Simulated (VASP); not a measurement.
# Ba2ClF3 (P-3m1) in VASP: single point with PBEsol

Aim: the single point of Ba2ClF3 with PBEsol.

All numbers are computed with VASP 6.6.1; they aren't measurements. Logs are shortened: lines on timing, memory, paths and dates and some standing lists are left out, and cuts for length are marked.

### Step 1. The cell of the first run

Symmetry: P-3m1, No. 164, trigonal system. Conventional cell: a = 4.498 Å, b = 4.498 Å, c = 7.501 Å, α = 90.00°, β = 90.00°, γ = 120.00°. Within 3.5 Å of Ba (site symmetry 3m) lie 7 F at 2.61 to 3.00 Å and 3 Cl at 3.43 Å. Cl (site symmetry -3m) has 6 Ba at 3.43 Å and 8 F at 3.62 to 3.75 Å and 6 Cl at 4.50 Å within 4.5 Å. F (site symmetry -3m) has 6 F at 2.87 Å and 6 Ba at 3.00 Å and 2 Cl at 3.75 Å within 3.8 Å. Within 3.4 Å of F (site symmetry 3m) lie 4 Ba at 2.61 to 2.74 Å and 3 F at 2.87 Å.

### Step 2. Single point, PBEsol

File INCAR:

```
PREC = Accurate ; ENCUT = 520
EDIFF = 1E-7 ; ISMEAR = 0
SIGMA = 0.01 ; LREAL = False
LASPH = True ; NELM = 60
ALGO = Normal ; ISIF = 2
LWAVE = False ; LCHARG = False
GGA = PS ; NBANDS = 33
```

File KPOINTS:

```
Automatic mesh
0
Gamma
  5 5 3
```

File POSCAR:

```
Ba2ClF3
1.0
    4.4976580000      0.0000000000      0.0000000000
   -2.2488290000      3.8950860000      0.0000000000
    0.0000000000      0.0000000000      7.5007560000
Ba Cl F
2 1 3
Direct
    0.6666670000      0.3333330000      0.2012390000
    0.3333330000      0.6666670000      0.7987610000
    0.0000000000      0.0000000000      0.5000000000
    0.0000000000      0.0000000000      0.0000000000
    0.6666670000      0.3333330000      0.8357330000
    0.3333330000      0.6666670000      0.1642670000
```

Potentials or basis: VASP PAW PBE potentials, release 64 (Ba_sv, Cl, F).

Launch:

```bash
cat potpaw_PBE.64/Ba_sv/POTCAR potpaw_PBE.64/Cl/POTCAR potpaw_PBE.64/F/POTCAR > POTCAR
mpirun -np 1 vasp_std > vasp.out
```

OUTCAR:

```text
PREC = Accurate
   ENCUT = 520
   EDIFF = 1E-7
   ISMEAR = 0
   LREAL = False
   LASPH = True
   NELM = 60
   ISIF = 2
   GGA = PS

 ion  position               nearest neighbor table
   1  0.667  0.333  0.201-   6 2.61   6 2.61   6 2.61   5 2.74   4 3.00   4 3.00   4 3.00   3 3.43
                             3 3.43   3 3.43   2 3.98   2 3.98   2 3.98
   2  0.333  0.667  0.799-   5 2.61   5 2.61   5 2.61   6 2.74   4 3.00   4 3.00   4 3.00   3 3.43
                             3 3.43   3 3.43   1 3.98   1 3.98   1 3.98
   3  0.000  0.000  0.500-   1 3.43   2 3.43   2 3.43   1 3.43   1 3.43   2 3.43
   4  0.000  0.000  0.000-   1 3.00   2 3.00   2 3.00   1 3.00   1 3.00   2 3.00
   5  0.667  0.333  0.836-   2 2.61   2 2.61   2 2.61   1 2.74
   6  0.333  0.667  0.164-   1 2.61   1 2.61   1 2.61   2 2.74

  LATTYP: Found a hexagonal cell.
 ALAT       =     4.4976580000
 C/A-ratio  =     1.6677026132

  Lattice vectors:

 A1 = (   4.4976580000,   0.0000000000,   0.0000000000)
 A2 = (  -2.2488290000,   3.8950860000,   0.0000000000)
 A3 = (   0.0000000000,   0.0000000000,   7.5007560000)

Analysis of symmetry for initial positions (statically):
=====================================================================
 Subroutine PRICEL returns:
 Original cell was already a primitive cell.

 Routine SETGRP: Setting up the symmetry group for a
 hexagonal supercell.

 Subroutine GETGRP returns: Found 12 space group operations
 (whereof 12 operations were pure point group operations)
 out of a pool of 24 trial point group operations.

The static configuration has the point symmetry D_3d.

Analysis of symmetry for dynamics (positions and initial velocities):
=====================================================================
 Subroutine PRICEL returns:
 Original cell was already a primitive cell.

 Routine SETGRP: Setting up the symmetry group for a
 hexagonal supercell.

 Subroutine GETGRP returns: Found 12 space group operations
 (whereof 12 operations were pure point group operations)
 out of a pool of 24 trial point group operations.

The dynamic configuration has the point symmetry D_3d.

 Subroutine INISYM returns: Found 12 space group operations
 (whereof 12 operations are pure point group operations),
 and found     1 'primitive' translations

----------------------------------------------------------------------------------------

                                     Primitive cell

  volume of cell :     131.4040

  direct lattice vectors                    reciprocal lattice vectors
     4.497658000  0.000000000  0.000000000     0.222337937  0.128366870  0.000000000
    -2.248829000  3.895086000  0.000000000     0.000000000  0.256733741  0.000000000
     0.000000000  0.000000000  7.500756000     0.000000000  0.000000000  0.133319895

  length of vectors
     4.497658000  4.497657926  7.500756000     0.256733737  0.256733741  0.133319895

  position of ions in fractional coordinates (direct lattice)
     0.666667000  0.333333000  0.201239000
     0.333333000  0.666667000  0.798761000
     0.000000000  0.000000000  0.500000000
     0.000000000  0.000000000  0.000000000
     0.666667000  0.333333000  0.835733000
     0.333333000  0.666667000  0.164267000

  ion indices of the primitive-cell ions
   primitive index   ion index
                 1           1
                 2           2
                 3           3
                 4           4
                 5           5
                 6           6

----------------------------------------------------------------------------------------

 KPOINTS: Automatic mesh

Automatic generation of k-mesh.
 Grid dimensions read from file:
 generate k-points for:    5    5    3

 Generating k-lattice:

  Cartesian coordinates                     Fractional coordinates (reciprocal lattice)
     0.044467587  0.025673374  0.000000000     0.200000000  0.000000000  0.000000000
     0.000000000  0.051346748  0.000000000     0.000000000  0.200000000  0.000000000
     0.000000000  0.000000000  0.044439965     0.000000000  0.000000000  0.333333333

  Length of vectors
     0.051346747  0.051346748  0.044439965

  Shift w.r.t. Gamma in fractional coordinates (k-lattice)
     0.000000000  0.000000000  0.000000000

 Subroutine IBZKPT returns following result:
 ===========================================

 Found     12 irreducible k-points:

 Following reciprocal coordinates:
            Coordinates               Weight
  0.000000  0.000000  0.000000      1.000000
  0.200000  0.000000  0.000000      6.000000
  0.400000  0.000000  0.000000      6.000000
  0.200000  0.200000  0.000000      6.000000
  0.400000  0.200000  0.000000      6.000000
  0.000000  0.000000  0.333333      2.000000
  0.200000  0.000000  0.333333      6.000000
  0.000000  0.200000  0.333333      6.000000
  0.400000  0.000000  0.333333      6.000000
  0.000000  0.400000  0.333333      6.000000
  0.200000  0.200000  0.333333     12.000000
  0.400000  0.200000  0.333333     12.000000
   k-points           NKPTS =     12   k-points in BZ     NKDIM =     12   number of bands    NBANDS=     33
   number of dos      NEDOS =    301   number of ions     NIONS =      6
   total plane-waves  NPLWV =  72576
   dimension x,y,z NGX =    36 NGY =   36 NGZ =   56
   dimension x,y,z NGXF=    72 NGYF=   72 NGZF=  112
   ions per type =               2   1   3
   NGX,Y,Z   is equivalent  to a cutoff of  13.31, 13.31, 12.41 a.u.
   NGXF,Y,Z  is equivalent  to a cutoff of  26.61, 26.61, 24.82 a.u.
 SYSTEM =  unknown system
   PREC   = accura    normal or accurate (medium, high low for compatibility)
   ISTART =      0    job   : 0-new  1-cont  2-samecut
   ICHARG =      2    charge: 1-file 2-atom 10-const
   ISPIN  =      1    spin polarized calculation?
   LNONCOLLINEAR =      F non collinear calculations
   LSORBIT =      F    spin-orbit coupling
   LASPH  =      T    aspherical Exc in radial PAW
   ENCUT  =  520.0 eV  38.22 Ry    6.18 a.u.   8.36  8.36 13.95*2*pi/ulx,y,z
   NELM   =     60;   NELMIN=  2; NELMDL= -5     # of ELM steps
   EDIFF  = 0.1E-06   stopping-criterion for ELM
   LREAL  =      F    real-space projection
   EDIFFG = 0.1E-05   stopping-criterion for IOM
   NSW    =      0    number of steps for IOM
   IBRION =     -1    ionic relax: 0-MD 1-quasi-New 2-CG
   NFREE  =      0    steps in history (QN), initial steepest desc. (CG)
   ISIF   =      2    stress and relaxation
   ISYM   =      2    0-nonsym 1-usesym 2-fastsym
   POTIM  = 0.5000    time-step for ionic-motion
   TEBEG  =    0.0;   TEEND  =   0.0 temperature during run
   PSTRESS=    0.0 pullay stress
   NELECT =      48.0000    total number of electrons
   NUPDOWN=      -1.0000    fix difference up-down
   EMIN   =  10.00;   EMAX   =-10.00  energy-range for DOS
   EFERMI =   0.00;   METHOD = LEGACY
   ISMEAR =     0;   SIGMA  =   0.01  broadening in eV -4-tet -1-fermi 0-gaus
   EFERMI_NEDOS =   21; number of points for ismear=-14 and -15
   IALGO  =     38    algorithm
   IMIX   =      4    mixing-type and parameters
     AMIX     =   0.40;   BMIX     =  1.00
     AMIX_MAG =   1.60;   BMIX_MAG =  1.00
  volume/ion in A,a.u.               =      21.90       147.79
  Fermi-wavevector in a.u.,A,eV,Ry     =   1.170269  2.211488 18.633584  1.369530
  Thomas-Fermi vector in A             =   2.306730
   LORBIT       =      0    0 simple, 1 ext, 2 COOP (PROOUT), +10 PAW based schemes
   GGA     = PS    functional components
   LHFCALC =     F    Hartree Fock is set to
   AEXX    =    0.0000 exact exchange contribution
   IVDW    =     0    specifies the selected vdW correction
   LEPSILON=     F    determine dielectric tensor
   LRPA    =     F    only Hartree local field effects (RPA)
 non-spin polarized calculation
 Gauss-broadening in eV      SIGMA  =   0.01
  energy-cutoff  :      520.00
  volume of cell :      131.40
 maximum number of plane-waves:      3558
 NGX is ok and might be reduce to    36
   NGX = 17   NGY = 17   NGZ = 27

 number of electron      48.0000026 magnetization

 Free energy of the ion-electron system (eV)
  ---------------------------------------------------
  ext. energy  EPLUGINS =         0.00000000
  ---------------------------------------------------
  free energy    TOTEN  =       -33.14314044 eV

  energy without entropy =      -33.14314044  energy(sigma->0) =      -33.14314044

 E-fermi :  -0.8848     XC(G=0):  -9.0764

 val. band max:       -0.9784537205   @ k =   0.0000   0.0000   0.0000
 cond. band min:       4.5779133517   @ k =   0.0000   0.0000   0.0000
 fundamental gap:      5.5563670722
 Fermi energy:        -0.8848115161

 k-point     1 :       0.0000    0.0000    0.0000
  band No.  band energies     occupation
      1     -25.2093      2.00000
      2     -25.0296      2.00000
      3     -20.8450      2.00000
      4     -20.7715      2.00000
      5     -19.7388      2.00000
      6     -13.2064      2.00000
[... 25 lines left out ...]
     32       8.2924      0.00000
     33       8.2924      0.00000

 k-point     2 :       0.2000    0.0000    0.0000
  band No.  band energies     occupation
      1     -25.1589      2.00000
      2     -25.0085      2.00000
      3     -20.9057      2.00000
      4     -20.8410      2.00000
      5     -19.7552      2.00000
      6     -13.1787      2.00000
[... 25 lines left out ...]
     32       8.0395      0.00000
     33       8.4374      0.00000
[... 322 lines left out ...]
     32       8.0670      0.00000
     33       8.2965      0.00000

 k-point    12 :       0.4000    0.2000    0.3333
  band No.  band energies     occupation
      1     -25.0221      2.00000
      2     -24.9876      2.00000
      3     -21.0213      2.00000
      4     -20.9972      2.00000
      5     -19.8014      2.00000
      6     -13.1227      2.00000
[... 25 lines left out ...]
     32       8.0784      0.00000
     33       8.4517      0.00000

------------------------ aborting loop because EDIFF is reached ----------------------------------------

  FORCE on cell =-STRESS in cart. coord.  units (eV):
  Direction    XX          YY          ZZ          XY          YZ          ZX
  --------------------------------------------------------------------------------------
  -------------------------------------------------------------------------------------
  Total       -2.4051528     -2.4051527     -2.1663926      0.0000000     -0.0000000      0.0000000
  in kB      -29.3254533    -29.3254520    -26.4143075      0.0000000     -0.0000000      0.0000000
  external PRESSURE =     -28.3550710 kB  Pullay stress =       0.0000000 kB

 VOLUME and BASIS-vectors are now :
 -----------------------------------------------------------------------------
  energy-cutoff  :      520.00
  volume of cell :      131.40
      direct lattice vectors                 reciprocal lattice vectors
     4.497658000  0.000000000  0.000000000     0.222337937  0.128366870  0.000000000
    -2.248829000  3.895086000  0.000000000     0.000000000  0.256733741  0.000000000
     0.000000000  0.000000000  7.500756000     0.000000000  0.000000000  0.133319895

 POSITION                                       TOTAL-FORCE (eV/Angst)
 -----------------------------------------------------------------------------------
      2.24883      1.29836      1.50944        -0.000000      0.000000     -0.131812
     -0.00000      2.59673      5.99131         0.000000      0.000000      0.131812
      0.00000      0.00000      3.75038        -0.000000      0.000000      0.000000
      0.00000      0.00000      0.00000        -0.000000      0.000000      0.000000
      2.24883      1.29836      6.26863         0.000000      0.000000      0.055010
     -0.00000      2.59673      1.23213        -0.000000      0.000000     -0.055010
 -----------------------------------------------------------------------------------
    total drift:                                0.000000      0.000000      0.000000

  FREE ENERGIE OF THE ION-ELECTRON SYSTEM (eV)
  ---------------------------------------------------
  free  energy   TOTEN  =       -33.1431404375 eV

  energy  without entropy=      -33.1431404375  energy(sigma->0) =      -33.14314044
```

Wall time 39 s (1 thread of AMD EPYC 9R45 (Zen 5), shared host); peak memory 0.24 GiB.

What came out:

* Free energy: -33.1431 eV
* Pressure: -2.8 GPa
* Largest force: 0.132 eV/Å
* Band gap on the k mesh: 5.56 eV

Forces in eV/Å, atoms in the order of the input:
```
Ba   0.000  0.000 -0.132
Ba   0.000  0.000  0.132
Cl   0.000  0.000  0.000
F    0.000  0.000  0.000
F    0.000  0.000  0.055
F    0.000  0.000 -0.055
```

Caveat: the PAW data sets were made with another functional, which shifts forces and pressure a little; spin-orbit coupling is left out, which moves the levels of the heavy elements.
